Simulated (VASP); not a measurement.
# Al3Ag (Pm-3m) in VASP: single point with PBEsol

Aim: the single point of Al3Ag with PBEsol.

Program: VASP 6.6.1. These are calculated values, not measurements. Logs are shortened: lines on timing, memory, paths and dates and some standing lists are left out, and cuts for length are marked.

### Step 1. The cell of the first run

Symmetry: Pm-3m, No. 221, cubic system. The conventional cell has a = 4.082 Å, b = 4.082 Å, c = 4.082 Å, α = 90.00°, β = 90.00°, γ = 90.00°. Al (site symmetry 4/mmm) has 8 Al at 2.89 Å and 4 Ag at 2.89 Å within 3.8 Å. Within 3.8 Å of Ag (site symmetry m-3m) lie 12 Al at 2.89 Å.

### Step 2. Single point, PBEsol

File INCAR:

```
SYSTEM = Al3Ag
PREC = Accurate ; ENCUT = 520
EDIFF = 1E-7 ; ISMEAR = -1
SIGMA = 0.1 ; LREAL = .False.
LASPH = .True. ; NELM = 60
ALGO = Normal ; ISIF = 2
LWAVE = .False. ; LCHARG = .False.
GGA = PS ; NBANDS = 18
```

File KPOINTS:

```
Automatic mesh
0
Gamma
  6 6 6
  0 0 0
```

File POSCAR:

```
Al3Ag
1.0
    4.0815130000      0.0000000000      0.0000000000
    0.0000000000      4.0815130000      0.0000000000
    0.0000000000      0.0000000000      4.0815130000
Al Ag
3 1
Direct
    0.0000000000      0.5000000000      0.5000000000
    0.5000000000      0.0000000000      0.5000000000
    0.5000000000      0.5000000000      0.0000000000
    0.0000000000      0.0000000000      0.0000000000
```

Potentials or basis: VASP PAW PBE potentials, release 64 (Al, Ag).

On the command line:

```
$ cat potpaw_PBE.64/Al/POTCAR potpaw_PBE.64/Ag/POTCAR > POTCAR
$ mpirun -np 1 vasp_std > vasp.out
```

OUTCAR:

```text
SYSTEM = Al3Ag
   PREC = Accurate
   ENCUT = 520
   EDIFF = 1E-7
   ISMEAR = -1
   LREAL = .False.
   LASPH = .True.
   NELM = 60
   ISIF = 2
   GGA = PS

 ion  position               nearest neighbor table
   1  0.000  0.500  0.500-   2 2.89   3 2.89   4 2.89   3 2.89   4 2.89   2 2.89   4 2.89   4 2.89
                             2 2.89   3 2.89   3 2.89   2 2.89
   2  0.500  0.000  0.500-   1 2.89   3 2.89   4 2.89   3 2.89   4 2.89   1 2.89   3 2.89   3 2.89
                             1 2.89   4 2.89   4 2.89   1 2.89
   3  0.500  0.500  0.000-   1 2.89   2 2.89   4 2.89   1 2.89   2 2.89   2 2.89   4 2.89   2 2.89
                             1 2.89   4 2.89   1 2.89   4 2.89
   4  0.000  0.000  0.000-   1 2.89   2 2.89   3 2.89   1 2.89   2 2.89   1 2.89   3 2.89   1 2.89
                             2 2.89   3 2.89   2 2.89   3 2.89

  LATTYP: Found a simple cubic cell.
 ALAT       =     4.0815130000

  Lattice vectors:

 A1 = (   4.0815130000,   0.0000000000,   0.0000000000)
 A2 = (   0.0000000000,   4.0815130000,   0.0000000000)
 A3 = (   0.0000000000,   0.0000000000,   4.0815130000)

Analysis of symmetry for initial positions (statically):
=====================================================================
 Subroutine PRICEL returns:
 Original cell was already a primitive cell.

 Routine SETGRP: Setting up the symmetry group for a
 simple cubic supercell.

 Subroutine GETGRP returns: Found 48 space group operations
 (whereof 48 operations were pure point group operations)
 out of a pool of 48 trial point group operations.

The static configuration has the point symmetry O_h .

Analysis of symmetry for dynamics (positions and initial velocities):
=====================================================================
 Subroutine PRICEL returns:
 Original cell was already a primitive cell.

 Routine SETGRP: Setting up the symmetry group for a
 simple cubic supercell.

 Subroutine GETGRP returns: Found 48 space group operations
 (whereof 48 operations were pure point group operations)
 out of a pool of 48 trial point group operations.

The dynamic configuration has the point symmetry O_h .

 Subroutine INISYM returns: Found 48 space group operations
 (whereof 48 operations are pure point group operations),
 and found     1 'primitive' translations

----------------------------------------------------------------------------------------

                                     Primitive cell

  volume of cell :      67.9929

  direct lattice vectors                    reciprocal lattice vectors
     4.081513000  0.000000000  0.000000000     0.245007182  0.000000000  0.000000000
     0.000000000  4.081513000  0.000000000     0.000000000  0.245007182  0.000000000
     0.000000000  0.000000000  4.081513000     0.000000000  0.000000000  0.245007182

  length of vectors
     4.081513000  4.081513000  4.081513000     0.245007182  0.245007182  0.245007182

  position of ions in fractional coordinates (direct lattice)
     0.000000000  0.500000000  0.500000000
     0.500000000  0.000000000  0.500000000
     0.500000000  0.500000000  0.000000000
     0.000000000  0.000000000  0.000000000

  ion indices of the primitive-cell ions
   primitive index   ion index
                 1           1
                 2           2
                 3           3
                 4           4

----------------------------------------------------------------------------------------

 KPOINTS: Automatic mesh

Automatic generation of k-mesh.
 Grid dimensions read from file:
 generate k-points for:    6    6    6

 Generating k-lattice:

  Cartesian coordinates                     Fractional coordinates (reciprocal lattice)
     0.040834530  0.000000000  0.000000000     0.166666667  0.000000000  0.000000000
     0.000000000  0.040834530  0.000000000     0.000000000  0.166666667  0.000000000
     0.000000000  0.000000000  0.040834530     0.000000000  0.000000000  0.166666667

  Length of vectors
     0.040834530  0.040834530  0.040834530

  Shift w.r.t. Gamma in fractional coordinates (k-lattice)
     0.000000000  0.000000000  0.000000000

 Subroutine IBZKPT returns following result:
 ===========================================

 Found     20 irreducible k-points:

 Following reciprocal coordinates:
            Coordinates               Weight
  0.000000  0.000000  0.000000      1.000000
  0.166667  0.000000  0.000000      6.000000
  0.333333  0.000000  0.000000      6.000000
  0.500000  0.000000  0.000000      3.000000
  0.166667  0.166667  0.000000     12.000000
  0.333333  0.166667  0.000000     24.000000
[... 12 lines left out ...]
  0.500000  0.500000  0.333333      6.000000
  0.500000  0.500000  0.500000      1.000000
   k-points           NKPTS =     20   k-points in BZ     NKDIM =     20   number of bands    NBANDS=     18
   number of dos      NEDOS =    301   number of ions     NIONS =      4
   total plane-waves  NPLWV =  27000
   dimension x,y,z NGX =    30 NGY =   30 NGZ =   30
   dimension x,y,z NGXF=    60 NGYF=   60 NGZF=   60
   ions per type =               3   1
   NGX,Y,Z   is equivalent  to a cutoff of  12.22, 12.22, 12.22 a.u.
   NGXF,Y,Z  is equivalent  to a cutoff of  24.44, 24.44, 24.44 a.u.
 SYSTEM =  Al3Ag
   PREC   = accura    normal or accurate (medium, high low for compatibility)
   ISTART =      0    job   : 0-new  1-cont  2-samecut
   ICHARG =      2    charge: 1-file 2-atom 10-const
   ISPIN  =      1    spin polarized calculation?
   LNONCOLLINEAR =      F non collinear calculations
   LSORBIT =      F    spin-orbit coupling
   LASPH  =      T    aspherical Exc in radial PAW
   ENCUT  =  520.0 eV  38.22 Ry    6.18 a.u.   7.59  7.59  7.59*2*pi/ulx,y,z
   NELM   =     60;   NELMIN=  2; NELMDL= -5     # of ELM steps
   EDIFF  = 0.1E-06   stopping-criterion for ELM
   LREAL  =      F    real-space projection
   EDIFFG = 0.1E-05   stopping-criterion for IOM
   NSW    =      0    number of steps for IOM
   IBRION =     -1    ionic relax: 0-MD 1-quasi-New 2-CG
   NFREE  =      0    steps in history (QN), initial steepest desc. (CG)
   ISIF   =      2    stress and relaxation
   ISYM   =      2    0-nonsym 1-usesym 2-fastsym
   POTIM  = 0.5000    time-step for ionic-motion
   TEBEG  =    0.0;   TEEND  =   0.0 temperature during run
   PSTRESS=    0.0 pullay stress
   NELECT =      20.0000    total number of electrons
   NUPDOWN=      -1.0000    fix difference up-down
   EMIN   =  10.00;   EMAX   =-10.00  energy-range for DOS
   EFERMI =   0.00;   METHOD = LEGACY
   ISMEAR =    -1;   SIGMA  =   0.10  broadening in eV -4-tet -1-fermi 0-gaus
   EFERMI_NEDOS =   21; number of points for ismear=-14 and -15
   IALGO  =     38    algorithm
   IMIX   =      4    mixing-type and parameters
     AMIX     =   0.40;   BMIX     =  1.00
     AMIX_MAG =   1.60;   BMIX_MAG =  1.00
  volume/ion in A,a.u.               =      17.00       114.71
  Fermi-wavevector in a.u.,A,eV,Ry     =   1.088755  2.057449 16.128186  1.185388
  Thomas-Fermi vector in A             =   2.224944
   LORBIT       =      0    0 simple, 1 ext, 2 COOP (PROOUT), +10 PAW based schemes
   GGA     = PS    functional components
   LHFCALC =     F    Hartree Fock is set to
   AEXX    =    0.0000 exact exchange contribution
   IVDW    =     0    specifies the selected vdW correction
   LEPSILON=     F    determine dielectric tensor
   LRPA    =     F    only Hartree local field effects (RPA)
 non-spin polarized calculation
  energy-cutoff  :      520.00
  volume of cell :       67.99
 maximum number of plane-waves:      1856
   NGX = 15   NGY = 15   NGZ = 15

 number of electron      19.9999999 magnetization

 Free energy of the ion-electron system (eV)
  ---------------------------------------------------
  ext. energy  EPLUGINS =         0.00000000
  ---------------------------------------------------
  free energy    TOTEN  =       -15.45078998 eV

  energy without entropy =      -15.39218445  energy(sigma->0) =      -15.42148722

 E-fermi :   8.2427     XC(G=0): -10.7232

 val. band max:        8.2024657017   @ k =   0.3333   0.1667   0.0000
 cond. band min:       8.2559140272   @ k =   0.1667   0.0000   0.0000
 fundamental gap:      0.0534483255
 Fermi energy:         8.2427194723

 k-point     1 :       0.0000    0.0000    0.0000
  band No.  band energies     occupation
      1      -2.4552      2.00000
      2       2.0108      2.00000
      3       2.0108      2.00000
      4       2.7088      2.00000
      5       2.7088      2.00000
      6       2.7088      2.00000
[... 10 lines left out ...]
     17      15.1287      0.00000
     18      15.1287      0.00000

 k-point     2 :       0.1667    0.0000    0.0000
  band No.  band energies     occupation
      1      -2.2024      2.00000
      2       1.9374      2.00000
      3       2.0552      2.00000
      4       2.6043      2.00000
      5       2.6043      2.00000
      6       2.7175      2.00000
[... 10 lines left out ...]
     17      14.5353      0.00000
     18      14.5353      0.00000

 k-point     3 :       0.3333    0.0000    0.0000
  band No.  band energies     occupation
      1      -1.4583      2.00000
      2       1.1737      2.00000
      3       2.1468      2.00000
      4       2.4259      2.00000
      5       2.4259      2.00000
      6       2.7348      2.00000
[... 10 lines left out ...]
     17      15.2911      0.00000
     18      15.3105      0.00000

 k-point     4 :       0.5000    0.0000    0.0000
  band No.  band energies     occupation
      1      -0.4174      2.00000
      2      -0.0964      2.00000
      3       2.1942      2.00000
      4       2.3476      2.00000
      5       2.3476      2.00000
      6       2.7435      2.00000
[... 291 lines left out ...]
      4       2.5472      2.00000
      5       2.6324      2.00000
      6       3.2046      2.00000
[... 10 lines left out ...]
     17      17.5933      0.00000
     18      17.6436      0.00000

 k-point    19 :       0.5000    0.5000    0.3333
  band No.  band energies     occupation
      1       1.1654      2.00000
      2       1.5439      2.00000
      3       1.5439      2.00000
      4       2.6294      2.00000
      5       2.9851      2.00000
      6       3.7169      2.00000
[... 10 lines left out ...]
     17      18.1290      0.00000
     18      19.0676      0.00000

 k-point    20 :       0.5000    0.5000    0.5000
  band No.  band energies     occupation
      1       1.4721      2.00000
      2       1.4721      2.00000
      3       1.4721      2.00000
      4       2.9879      2.00000
      5       2.9879      2.00000
      6       3.5377      2.00000
[... 10 lines left out ...]
     17      19.0743      0.00000
     18      19.0774      0.00000

------------------------ aborting loop because EDIFF is reached ----------------------------------------

  FORCE on cell =-STRESS in cart. coord.  units (eV):
  Direction    XX          YY          ZZ          XY          YZ          ZX
  --------------------------------------------------------------------------------------
  -------------------------------------------------------------------------------------
  Total       -1.3055893     -1.3055893     -1.3055893      0.0000000     -0.0000000      0.0000000
  in kB      -30.7647651    -30.7647651    -30.7647651      0.0000000     -0.0000000      0.0000000
  external PRESSURE =     -30.7647651 kB  Pullay stress =       0.0000000 kB

 VOLUME and BASIS-vectors are now :
 -----------------------------------------------------------------------------
  energy-cutoff  :      520.00
  volume of cell :       67.99
      direct lattice vectors                 reciprocal lattice vectors
     4.081513000  0.000000000  0.000000000     0.245007182  0.000000000  0.000000000
     0.000000000  4.081513000  0.000000000     0.000000000  0.245007182  0.000000000
     0.000000000  0.000000000  4.081513000     0.000000000  0.000000000  0.245007182

 POSITION                                       TOTAL-FORCE (eV/Angst)
 -----------------------------------------------------------------------------------
      0.00000      2.04076      2.04076         0.000000      0.000000      0.000000
      2.04076      0.00000      2.04076         0.000000      0.000000      0.000000
      2.04076      2.04076      0.00000         0.000000      0.000000      0.000000
      0.00000      0.00000      0.00000         0.000000      0.000000      0.000000
 -----------------------------------------------------------------------------------
    total drift:                                0.000000     -0.000000      0.000000

  FREE ENERGIE OF THE ION-ELECTRON SYSTEM (eV)
  ---------------------------------------------------
  free  energy   TOTEN  =       -15.4507899842 eV

  energy  without entropy=      -15.3921844467  energy(sigma->0) =      -15.42148722
```

It took 38 s on 1 thread of Intel Xeon 8259CL, shared host; peak memory 0.18 GiB.

What came out:

- Free energy: -15.4508 eV
- Pressure: -3.1 GPa
- Band gap on the k mesh: zero (band 10 reaches 10.37 eV, above the bottom of band 11 at 5.87 eV)

Caveat: the PAW data sets were made with another functional, which shifts forces and pressure a little.
